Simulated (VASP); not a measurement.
TaW:

```
Ta W
1.0
     1.61410   -2.30700    0.00000
     1.61410    2.30700    0.00000
     0.00000    0.00000    4.52140
Ta W
1 1
Direct
  0.00000 0.00000 0.00000
  0.50000 0.50000 0.50000
```

The cell comes from a database or a generator and needn't be the stable form of this composition.

- Program: VASP 6.6.1
- Task: relaxation of cell and atoms
- Functional: PBE
- Potentials or basis: VASP PAW PBE potentials, release 64 (Ta_pv, W_sv)
- Cutoff: 600 eV
- k mesh: 8 × 8 × 5
- Occupations: fermi-dirac, width 0.05 eV
- Spin: no spin polarisation

At the start: pressure 3.5 GPa; volume 16.84 Å³/atom.

**Question.** Where does the relaxation end?

**Answer.** Over 10 steps the energy falls by 2.9 meV/atom and the volume is 17.06 Å³/atom (+1.3 %); space group Cmmm (No. 65, to 0.05 Å).

Step by step:
| step | energy change (eV) | largest force (eV/Å) | pressure (GPa) | volume (Å³) |
| --- | --- | --- | --- | --- |
| 1 | 0.0000 | 0.0000 | 3.49 | 33.67 |
| 2 | 0.0344 | 0.0000 | -9.09 | 35.49 |
| 3 | -0.0053 | 0.0000 | -0.16 | 34.15 |
| 4 | -0.0053 | 0.0000 | -0.08 | 34.14 |
| 5 | -0.0058 | 0.0000 | 0.01 | 34.12 |
| 6 | -0.0059 | 0.0000 | 0.06 | 34.12 |
| 7 | -0.0059 | 0.0000 | 0.06 | 34.11 |
| 8 | -0.0059 | 0.0000 | -0.17 | 34.14 |
| 9 | -0.0059 | 0.0000 | -0.08 | 34.13 |
| 10 | -0.0059 | 0.0000 | 0.05 | 34.11 |

Final structure:
```yaml
crystal:
  lattice:
    - [1.62038, -2.30439, 0.00000]
    - [1.62038, 2.30439, 0.00000]
    - [0.00000, 0.00000, 4.56799]
  atoms:
    - { symbol: Ta, position: [0.00000, 0.00000, 0.00000] }
    - { symbol: W, position: [0.50000, 0.50000, 0.50000] }
```

Cost: the PBE cell relaxation behind this (2 atoms in its input) took 2.4 min on one MPI rank of Intel Xeon Platinum 8488C (Sapphire Rapids). Launch command: `mpirun -np 1 vasp_std > vasp.out`. The host was shared with other jobs.
